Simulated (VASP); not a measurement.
# TiHg (Cmmm) in VASP: further runs, part 2 of 2

VASP 6.6.1. The steps go on from the part before.

## (3) Single point, PBEsol (strain +0.0125 x Voigt [0, 0, 0, 0, 0, 1])

Input file INCAR:

```
SYSTEM = TiHg
  PREC = Accurate
  ENCUT = 520
  EDIFF = 1E-6
  ISMEAR = 0
  SIGMA = 0.15
  LREAL = .FALSE.
  LASPH = .TRUE.
  NELM = 100
  ALGO = Fast
  ISIF = 2
  LWAVE = .FALSE.
  LCHARG = .FALSE.
  GGA = PS
  NBANDS = 19
```

Input file KPOINTS:

```
Automatic mesh
0
G
  16 16 12
  0 0 0
```

Input file POSCAR:

```
TiHg
1.0
    3.0090000000      0.0188062500      0.0000000000
    0.0188062500      3.0090000000      0.0000000000
    0.0000000000      0.0000000000      4.0410000000
Ti Hg
1 1
Direct
    0.5000000000      0.5000000000      0.5000000000
    0.0000000000      0.0000000000      0.0000000000
```

Potentials or basis: VASP PAW PBE potentials, release 64 (Ti_sv, Hg).

Command:

```bash
cat potpaw_PBE.64/Ti_sv/POTCAR potpaw_PBE.64/Hg/POTCAR > POTCAR
mpirun -np 1 vasp_std > vasp.out
```

OUTCAR:

```text
SYSTEM = TiHg
   PREC = Accurate
   ENCUT = 520
   EDIFF = 1E-6
   ISMEAR = 0
   LREAL = .FALSE.
   LASPH = .TRUE.
   NELM = 100
   ISIF = 2
   GGA = PS

 ion  position               nearest neighbor table
   1  0.500  0.500  0.500-   2 2.92   2 2.92   2 2.92   2 2.92   2 2.94   2 2.94   2 2.94   2 2.94

   2  0.000  0.000  0.000-   1 2.92   1 2.92   1 2.92   1 2.92   1 2.94   1 2.94   1 2.94   1 2.94

  LATTYP: Found a base centered orthorhombic cell.
 ALAT       =     4.2287725554
 B/A-ratio  =     1.0125786164
 C/A-ratio  =     0.9555964401

  Lattice vectors:

 A1 = (  -0.0188062500,  -3.0090000000,   0.0000000000)
 A2 = (   3.0090000000,   0.0188062500,   0.0000000000)
 A3 = (   0.0000000000,   0.0000000000,   4.0410000000)

Analysis of symmetry for initial positions (statically):
=====================================================================
 Subroutine PRICEL returns:
 Original cell was already a primitive cell.

 Routine SETGRP: Setting up the symmetry group for a
 base centered orthorhombic supercell.

 Subroutine GETGRP returns: Found  8 space group operations
 (whereof  8 operations were pure point group operations)
 out of a pool of  8 trial point group operations.

The static configuration has the point symmetry D_2h.

Analysis of symmetry for dynamics (positions and initial velocities):
=====================================================================
 Subroutine PRICEL returns:
 Original cell was already a primitive cell.

 Routine SETGRP: Setting up the symmetry group for a
 base centered orthorhombic supercell.

 Subroutine GETGRP returns: Found  8 space group operations
 (whereof  8 operations were pure point group operations)
 out of a pool of  8 trial point group operations.

The dynamic configuration has the point symmetry D_2h.

[... 111 lines left out ...]
   EMIN   =  10.00;   EMAX   =-10.00  energy-range for DOS
   EFERMI =   0.00;   METHOD = LEGACY
   ISMEAR =     0;   SIGMA  =   0.15  broadening in eV -4-tet -1-fermi 0-gaus
   EFERMI_NEDOS =   21; number of points for ismear=-14 and -15
   IALGO  =     68    algorithm
   IMIX   =      4    mixing-type and parameters
     AMIX     =   0.40;   BMIX     =  1.00
     AMIX_MAG =   1.60;   BMIX_MAG =  1.00
  volume/ion in A,a.u.               =      18.29       123.45
  Fermi-wavevector in a.u.,A,eV,Ry     =   1.422459  2.688058 27.529895  2.023390
  Thomas-Fermi vector in A             =   2.543161
   LORBIT       =      0    0 simple, 1 ext, 2 COOP (PROOUT), +10 PAW based schemes
   GGA     = PS    functional components
   LHFCALC =     F    Hartree Fock is set to
   AEXX    =    0.0000 exact exchange contribution
   IVDW    =     0    specifies the selected vdW correction
   LEPSILON=     F    determine dielectric tensor
   LRPA    =     F    only Hartree local field effects (RPA)
 non-spin polarized calculation
 RMM-DIIS sequential band-by-band and
 Gauss-broadening in eV      SIGMA  =   0.15
  energy-cutoff  :      520.00
  volume of cell :       36.59
 maximum number of plane-waves:      1007
   NGX = 11   NGY = 11   NGZ = 15

 number of electron      23.9999999 magnetization

 Free energy of the ion-electron system (eV)
  ---------------------------------------------------
  ext. energy  EPLUGINS =         0.00000000
  ---------------------------------------------------
  free energy    TOTEN  =        -9.16672423 eV

  energy without entropy =       -9.13456263  energy(sigma->0) =       -9.15064343

 E-fermi :   6.2821     XC(G=0): -11.9460

 val. band max:        6.2816243663   @ k =  -0.1875   0.1250   0.0000
 cond. band min:       6.2835505147   @ k =   0.3125   0.1875   0.4167
 fundamental gap:      0.0019261484
 Fermi energy:         6.2821220983

 k-point     1 :       0.0000    0.0000    0.0000
  band No.  band energies     occupation
      1     -50.5674      2.00000
      2     -27.0655      2.00000
      3     -26.7161      2.00000
      4     -26.7120      2.00000
      5      -3.1369      2.00000
      6      -2.2729      2.00000
[... 505 lines left out ...]
      6      -2.2027      2.00000
[... 11 lines left out ...]
     18      14.5937      0.00000
     19      14.8554      0.00000

 [... further k-points ...]

------------------------ aborting loop because EDIFF is reached ----------------------------------------

  FORCE on cell =-STRESS in cart. coord.  units (eV):
  Direction    XX          YY          ZZ          XY          YZ          ZX
  --------------------------------------------------------------------------------------
  -------------------------------------------------------------------------------------
  Total       -0.5610778     -0.5610778     -0.4234452     -0.0982643      0.0000000      0.0000000
  in kB      -24.5706934    -24.5706934    -18.5434937     -4.3031856      0.0000000      0.0000000
  external PRESSURE =     -22.5616268 kB  Pullay stress =       0.0000000 kB

 VOLUME and BASIS-vectors are now :
 -----------------------------------------------------------------------------
  energy-cutoff  :      520.00
  volume of cell :       36.59
      direct lattice vectors                 reciprocal lattice vectors
     3.009000000  0.018806250  0.000000000     0.332349307 -0.002077183  0.000000000
     0.018806250  3.009000000  0.000000000    -0.002077183  0.332349307  0.000000000
     0.000000000  0.000000000  4.041000000     0.000000000  0.000000000  0.247463499

 POSITION                                       TOTAL-FORCE (eV/Angst)
 -----------------------------------------------------------------------------------
      1.51390      1.51390      2.02050         0.000000      0.000000      0.000000
      0.00000      0.00000      0.00000        -0.000000      0.000000      0.000000
 -----------------------------------------------------------------------------------
    total drift:                                0.000000      0.000000     -0.000000

  FREE ENERGIE OF THE ION-ELECTRON SYSTEM (eV)
  ---------------------------------------------------
  free  energy   TOTEN  =        -9.1667242324 eV

  energy  without entropy=       -9.1345626265  energy(sigma->0) =       -9.15064343
```

OSZICAR:

```text
N       E                     dE             d eps       ncg     rms          rms(c)
DAV:   1     0.236312028131E+03    0.23631E+03   -0.12995E+04 19498   0.146E+03
DAV:   2     0.552345971485E+01   -0.23079E+03   -0.22454E+03 19618   0.401E+02
DAV:   3    -0.100250030134E+02   -0.15548E+02   -0.15346E+02 31384   0.971E+01
[... 15 lines left out ...]
RMM:  19    -0.916671865348E+01   -0.28431E-05   -0.27207E-05 21134   0.196E-02    0.358E-02
RMM:  20    -0.916672056624E+01   -0.19128E-05   -0.21617E-05 20809   0.168E-02    0.319E-02
RMM:  21    -0.916672154340E+01   -0.97716E-06   -0.23665E-05 28095   0.355E-02    0.252E-03
RMM:  22    -0.916672361895E+01   -0.20756E-05   -0.13574E-05 22213   0.222E-02    0.127E-02
RMM:  23    -0.916672423237E+01   -0.61342E-06   -0.60821E-06 15121   0.899E-03
   1 F= -.91667242E+01 E0= -.91506434E+01  d E =-.321616E-01
```

Run time: 10 min. Hardware: 1 thread of Oxide Virtual Turin-like, shared host; peak memory 0.42 GiB.

What came out:

```
Free energy            : -9.1667 eV
Pressure               : -2.3 GPa
Band gap on the k mesh : zero (bands 12 and 13 overlap by 1.06 eV)
```

Stress tensor (GPa, compression positive):
```
-2.46 -0.43  0.00
-0.43 -2.46  0.00
 0.00  0.00 -1.85
```

Caveat: the cell differs from its parent crystal (strain +0.0125 x Voigt [0, 0, 0, 0, 0, 1]); the PAW data sets were made with another functional, which shifts forces and pressure a little; spin-orbit coupling is left out, which moves the levels of the heavy elements.
